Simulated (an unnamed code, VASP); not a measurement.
# Cross-check of MoO2F2 between VASP and the unnamed code

One calculation is typed for both programs; each brings its own data sets. How far apart do they land? Of the first pair: The structure shown is the start of the unnamed-code relaxation below; VASP solves that cell, so the two are compared at the walk's first step.

Method: plane waves, with VASP 6.6.1 beside it; PBE, in the unnamed code.

## Step 1: Set-up

The cell holds 5 atoms: 1 Mo, 2 F and 2 O. Its edges and angles: a = 3.802 Å, b = 3.802 Å, c = 31.001 Å, α = 90.0°, β = 90.0°, γ = 90.2°. Vacuum lies along c. The height across the vacuum is the one that the program set for its solve, not the one typed.

## Step 2: unnamed code: relaxation, PBE

The unnamed code runs on its default PAW (the set named soft_2) files.

The two programs are compared at the cell with which this relaxation starts, whose forces are those of its first step.

Contents of input.yaml:

```yaml
crystal:
  lattice:
    - [3.80211381, 0.0, 0.0]
    - [-0.01595855, 3.80208033, 0.0]
    - [0.0, 0.0, 19.66518055]
  atoms:
    - { symbol: Mo, position: [0.0, 0.0, 0.5] }
    - { symbol: F, position: [0.93195364, 0.06804636, 0.40845492] }
    - { symbol: F, position: [0.93195364, 0.06804636, 0.59154508] }
    - { symbol: O, position: [0.45464409, 0.04155594, 0.5] }
    - { symbol: O, position: [0.95844406, 0.54535591, 0.5] }
  periodic: [true, true, false]
kpoints:
  mp_grid: { grid: [7, 7, 1] }
scf:
  occupations: { method: fermi_dirac, width: 0.05 }
hamiltonian:
  xc: pbe
  pseudopotentials: { kind: paw }
output:
  forces: true
  stress: true
relax:
  f_tol: 0.02
  max_steps: 50
  cell: {}
```

Started as:

```
> dft run input.yaml --threads 4 --pin off --max-ram 8192MiB --backend cpu --events-out ev --progress --plain --runs-dir out
```

Numbers of over 12 decimals in the logs are rounded to 6 here.

Log:

```text
Warning: crystal.periodic: the lattice vector that does not repeat stood 0.000° off the slab's normal, 19.665 Å along it as the deck builds it. The run solves the slab on a vector along the normal, 31.001 Å long, with every atom where it was (on the deck's vector they left 16.06 Å outside them, and the widest stretch free of ions among them is 1.80 Å). A fractional position that the run reports is one of the run's ce [...]
crystal.periodic: the lattice vector that does not repeat stood 0.000° off the slab's normal, 19.665 Å along it as the deck builds it. The run solves the slab on a vector along the normal, 31.001 Å long, with every atom where it was (on the deck's vector they left 16.06 Å outside them, and the widest stretch free of ions among them is 1.80 Å). A fractional position that the run reports is one of the run's cell, which [...]
Engine: dft, x86_64-unknown-linux-gnu
Pseudopotentials: kind: paw
Pseudopotential: Mo, paw, valence charge 14, recommended cutoff 420 eV (normal), Mo.paw
Pseudopotential: F, paw, valence charge 7, recommended cutoff 420 eV (normal), F.paw
Pseudopotential: O, paw, valence charge 6, recommended cutoff 420 eV (normal), O.paw
Functional definition: PBE
  parameter kappa = 0.804
  parameter beta = 0.066725
  exchange = pbe_x(kappa = kappa, mu = beta*pi^2/3)
  correlation = pbe_c(beta = beta)
Crystal: 5 atoms, lattice volume = 448.149 Å³
Basis set: ecut = 420 eV, 8735 PW (Γ), exchange–correlation on 54×54×432 points (8 copies of the dense FFT grid, shifted against one another)
Bands: 25, of which v1, the nominal top of the filled ones, is band 20 counted from 1 (19 counted from 0)
Symmetry: 4 space group operations
Space group: Amm2 (ITA 38), of the structure as read, at distance tolerance 7.7e-5 Å
k-points: 16 of 49 (time reversal used)
Non-local potential: Mo, projectors of the file, l = 0: 3, l = 1: 2, l = 2: 2, l = 3: 1
Non-local potential: F, projectors of the file, l = 0: 2, l = 1: 2, l = 2: 1
Non-local potential: O, projectors of the file, l = 0: 2, l = 1: 2, l = 2: 1
PAW form: soft (Blöchl's): semilocal exchange-correlation on the pseudo side does not see the compensation charge
PAW one-centre angular grid: Mo, 590 points (default); XC on 64 Gauss nodes
PAW one-centre angular grid: F, 110 points (default); XC on 64 Gauss nodes
PAW one-centre angular grid: O, 110 points (default); XC on 64 Gauss nodes
Initial density: superposition of atomic densities (neutral atoms: chi_scale 0, normalization atom), corrected by the library's trained network
Initial wavefunctions: pseudopotential atomic-orbital guess
[...]
SCF iter   2: F=—  HF=-7708.500985 eV  |F-HF|=—  |Δ(HF+E_count)|=   1.81e-4  Δρ=9.24e-4  dr2=4.25e-3  ethr=1.03e-5  ⟨swp⟩=2.9  Hψ=830  notcnv=0
SCF iter   3: F=—  HF=-7708.500321 eV  |F-HF|=—  |Δ(HF+E_count)|=   6.64e-4  Δρ=3.34e-4  dr2=3.38e-4  ethr=1.03e-5  ⟨swp⟩=2.3  Hψ=580  notcnv=0
SCF iter   4: F=—  HF=-7708.501043 eV  |F-HF|=—  |Δ(HF+E_count)|=   7.22e-4  Δρ=1.15e-4  dr2=2.94e-5  ethr=8.45e-7  ⟨swp⟩=2.5  Hψ=677  notcnv=0
SCF iter   5: F=—  HF=-7708.501047 eV  |F-HF|=—  |Δ(HF+E_count)|=   3.90e-6  Δρ=5.36e-5  dr2=8.98e-6  ethr=7.35e-8  ⟨swp⟩=2.9  Hψ=792  notcnv=0
SCF iter   6: F=-7708.501047 eV  HF=-7708.501047 eV  |F-HF|=1.77e-8  |Δ(HF+E_count)|=   8.28e-7  Δρ=1.14e-5  dr2=2.05e-7  ethr=1.25e-9  ⟨swp⟩=5.3  Hψ=2185  notcnv=0
SCF 9 converged in 6 iterations: F = -7708.501047 eV  dr2 = 2.05e-7
relax step   9: F+E_penalty+E_count = -7708.50104657 eV  Δ(F+E_penalty+E_count) = +3.324e-4 eV  max|allowed force component| = 2.668e-2 eV/Å  Δτ_max = 0.0128 Å  P = +0.086 N/m  Ω = 496.284 Å³  energy of the carried Pulay correction = -6.973e-3 eV  fix = [c, alpha, beta]  reactions: c +0.000 N/m  (6 SCF iters, dr2 threshold 5.00e-7 eV, accepted)
[...]
relax step  10: F+E_penalty+E_count = -7708.50079893 eV  Δ(F+E_penalty+E_count) = +2.476e-4 eV  max|allowed force component| = 8.956e-3 eV/Å  Δτ_max = 0.0018 Å  P = +0.034 N/m  Ω = 496.852 Å³  energy of the carried Pulay correction = -7.404e-3 eV  fix = [c, alpha, beta]  reactions: c +0.000 N/m  (6 SCF iters, dr2 threshold 4.45e-8 eV, accepted)
[...]
relax step  11: F+E_penalty+E_count = -7708.50067422 eV  Δ(F+E_penalty+E_count) = +1.247e-4 eV  max|allowed force component| = 1.829e-3 eV/Å  Δτ_max = 0.0017 Å  P = +0.005 N/m  Ω = 497.098 Å³  energy of the carried Pulay correction = -7.592e-3 eV  fix = [c, alpha, beta]  reactions: c +0.000 N/m  (6 SCF iters, dr2 threshold 6.07e-9 eV, accepted)
[...]
relax step  12: F+E_penalty+E_count = -7708.50851317 eV  Δ(F+E_penalty+E_count) = -7.839e-3 eV  max|allowed force component| = 2.097e-3 eV/Å  Δτ_max = 0.0000 Å  P = +0.047 N/m  Ω = 497.098 Å³  fix = [c, alpha, beta]  reactions: c +0.000 N/m  stress off target by 4.75e-2 N/m on what of the cell is left free  SCF on the basis re-selected at this cell (its energy is not comparable with the rows above)  (8 SCF iters)
basis re-selected at this cell: Δ(F+E_penalty+E_count) = -7.839e-3 eV, ΔP = +0.042 N/m vs the last step (what re-selecting the basis moved, of the pressure what is left beyond the Pulay correction that the steps carried, after the strain that the cell walked since its last selection, with what the two solves' SCF thresholds leave and, on support functions, any second-order correction that the steps lacked; it is no m [...]
SCF converged after 8 iterations
Free energy (F): -7708.508513 eV
Harris-Foulkes:  -7708.508513 eV  (|F-HF|=2.19e-10)
Internal energy: -7708.508513 eV  (E = F + TS)
E sigma→0 (E₀):  -7708.508513 eV
Fermi energy:    -7.384740 eV
--- Per-component energies (eV) ---
  E_band       = -909.042958
  E_kinetic    = 1193.205470
  E_local      = -62391.825935  (includes V_loc(G=0)·N_el)
  E_nonlocal   = 381.508232
  E_hartree    = 30433.696529
  E_xc         = -486.060409
  E_vxc        = -615.469463  (∫ρ·V_xc dr)
  E_paw        = -3915.598414  (= ΣΔE_a)
  E_vpaw       = -343.863447  (= ΣTr[D̂ρ^β])
  E_aug_tail   = 0.009006  (compensation charges beyond the density's cutoff)
  E_ewald      = 27076.557007
  E_smearing   = -0.000000  (= −TS)
  E_closure    = -0.000000  (closes the sum)
  Σ components = -7708.508513   (vs F -7708.508513, Δ=0.00e0)
--- Forces (eV/Å), atoms counted from 1 ---
  atom   1  Mo    -0.00209759     0.00208880     0.00000000
  atom   2  F      0.00005659    -0.00005635     0.00051537
  atom   3  F      0.00005659    -0.00005635    -0.00051537
  atom   4  O      0.00188464    -0.00008789     0.00000000
  atom   5  O      0.00009580    -0.00188425     0.00000000
  max |Σ_I F_I| component: 3.98e-6 eV/Å
--- 2D stress c σ (N/m, compression-positive) ---
        0.046667      -0.000841       0.000000
       -0.000841       0.046660       0.000000
        0.000000       0.000000       0.000000
  P = ½ c Tr σ = 0.0467 N/m
--- Relaxed structure (10 steps of the walk, 10 accepted, 2 SCFs on fresh bases) ---
  F+E_penalty+E_count = -7708.50851317 eV   max|allowed force component| = 2.097e-3 eV/Å   (the final SCF, on the basis selected at the relaxed cell)
  cell:  # Å, volume = 497.0975 Å³
    - [4.004369, 0.00175345, 0.0]
    - [-0.015054, 4.004341, 0.0]
    - [0.0, 0.0, 31.001002]
  atoms:
    - { symbol: Mo, position: [0.016905, -0.016905, 0.317170] }
    - { symbol: F, position: [0.923836, 0.076164, 0.259802] }
    - { symbol: F, position: [0.923836, 0.076164, 0.374538] }
    - { symbol: O, position: [0.444691, 0.032272, 0.317170] }
    - { symbol: O, position: [0.967728, 0.555309, 0.317170] }
```

Wall time 15 s (4 threads of AMD EPYC 9R45 (Zen 5), shared host); peak memory 0.83 GiB.

## Step 3: VASP: single point, PBE, start cell, pair 1

The same cell, functional, mesh and smearing now go to VASP, with its own data sets.

Lines of VASP's logs that name or quote its potential files are left out.

Contents of INCAR:

```
SYSTEM = MoO2F2
PREC = Accurate
ENCUT = 520
EDIFF = 1E-06
NELM = 120
ISMEAR = -1
SIGMA = 0.05
LREAL = .FALSE.
ALGO = Normal
GGA = PE
NBANDS = 26
LASPH = .TRUE.
LORBIT = 11
LWAVE = .FALSE.
LCHARG = .FALSE.
ISIF = 2
LDIPOL = .TRUE.
IDIPOL = 3
DIPOL = 0.5 0.5 0.317
LVHAR = .TRUE.
GGA_COMPAT = .FALSE.
EFERMI = MIDGAP
NELMDL = -8
KPAR = 2
```

Contents of POSCAR:

```
MoO2F2
1.0
    3.8021140000      0.0000000000      0.0000000000
   -0.0159590000      3.8020800000      0.0000000000
    0.0000000000      0.0000000000     31.0010020000
Mo F O
1 2 2
Direct
    0.0000000000      0.0000000000      0.3171700708
    0.9319535974      0.0680464026      0.2590993511
    0.9319535974      0.0680464026      0.3752407906
    0.4546440018      0.0415559709      0.3171700708
    0.9584440292      0.5453559982      0.3171700708
```

Contents of KPOINTS:

```
Automatic mesh
0
Gamma
7 7 1
0 0 0
```

Potentials, in the order of the species: Mo_sv, F and O (PBE family, release 64).

Started as:

```
> mpirun -np 2 vasp_std
```

Log:

```text
[banner, memory and clock lines left out]
running    2 mpi-ranks, on    1 nodes
 distrk:  each k-point on    1 cores,    2 groups
 distr:  one band on    1 cores,    1 groups

 POSCAR found type information on POSCAR MoF O
 POSCAR found :  3 types and       5 ions
 LDA part: xc-table for (Slater+PW92), standard interpolation
 POSCAR, INCAR and KPOINTS ok, starting setup
 FFT: planning ... GRIDC
 FFT: planning ... GRID_SOFT
 FFT: planning ... GRID
 WAVECAR not read
 entering main loop
       N       E                     dE             d eps       ncg     rms          rms(c)
DAV:   1     0.386302706617E+03    0.38630E+03   -0.18351E+04  1096   0.114E+03
DAV:   2     0.175771677060E+02   -0.36873E+03   -0.35818E+03  1288   0.275E+02
DAV:   3    -0.442163773216E+02   -0.61794E+02   -0.61593E+02  1006   0.121E+02
DAV:   4    -0.453018401725E+02   -0.10855E+01   -0.10808E+01  1110   0.177E+01
DAV:   5    -0.453122960402E+02   -0.10456E-01   -0.10446E-01  1044   0.167E+00
DAV:   6    -0.453124934484E+02   -0.19741E-03   -0.19725E-03  1088   0.220E-01
DAV:   7    -0.453124992014E+02   -0.57530E-05   -0.57503E-05  1060   0.329E-02
DAV:   8    -0.453124993973E+02   -0.19591E-06   -0.19579E-06   926   0.578E-03    0.629E+01
DAV:   9    -0.367884356426E+02    0.85241E+01   -0.61784E+01  1030   0.570E+01    0.102E+01
DAV:  10    -0.363685175366E+02    0.41992E+00   -0.17669E+01  1002   0.283E+01    0.176E+01
DAV:  11    -0.356790649534E+02    0.68945E+00   -0.29618E+00  1004   0.137E+01    0.184E+00
DAV:  12    -0.356663070944E+02    0.12758E-01   -0.17575E-01  1072   0.266E+00    0.613E-01
DAV:  13    -0.356671720372E+02   -0.86494E-03   -0.15712E-02  1034   0.899E-01    0.186E-01
DAV:  14    -0.356672726455E+02   -0.10061E-03   -0.16643E-03  1074   0.275E-01    0.118E-01
DAV:  15    -0.356673686801E+02   -0.96035E-04   -0.24062E-04  1016   0.130E-01    0.282E-02
DAV:  16    -0.356675089348E+02   -0.14025E-03   -0.27178E-05  1090   0.355E-02    0.115E-02
DAV:  17    -0.356676258461E+02   -0.11691E-03   -0.19574E-05  1064   0.283E-02    0.658E-03
DAV:  18    -0.356677883197E+02   -0.16247E-03   -0.27812E-05  1084   0.269E-02    0.313E-03
DAV:  19    -0.356678244576E+02   -0.36138E-04   -0.43274E-06  1002   0.853E-03    0.227E-03
DAV:  20    -0.356678470074E+02   -0.22550E-04   -0.14427E-06   960   0.597E-03    0.226E-03
DAV:  21    -0.356678519276E+02   -0.49202E-05   -0.94068E-08   724   0.225E-03    0.592E-04
DAV:  22    -0.356678570330E+02   -0.51054E-05   -0.54322E-08   654   0.119E-03    0.228E-04
DAV:  23    -0.356678590238E+02   -0.19908E-05   -0.29829E-08   694   0.705E-04    0.170E-04
DAV:  24    -0.356678596497E+02   -0.62595E-06   -0.14447E-08   596   0.535E-04
   1 F= -.35667860E+02 E0= -.35667860E+02  d E =-.107572E-10
```

[end of part 1 of 2]

[Lines on the potential files, build, host, timing and source positions are cut from VASP's logs without a mark.]

[Logs are printed without paths, hosts, clocks, repeated set-up lines and the standing remarks that a program may print on its own settings, such as how far it seeks lower states.]

[Hosts, paths, dates, database ids (printed as entryN), source tags and the programs' standing remarks are cut or masked in the printed files.]

[VASP runs that did not converge can be left out without a line of their own.]
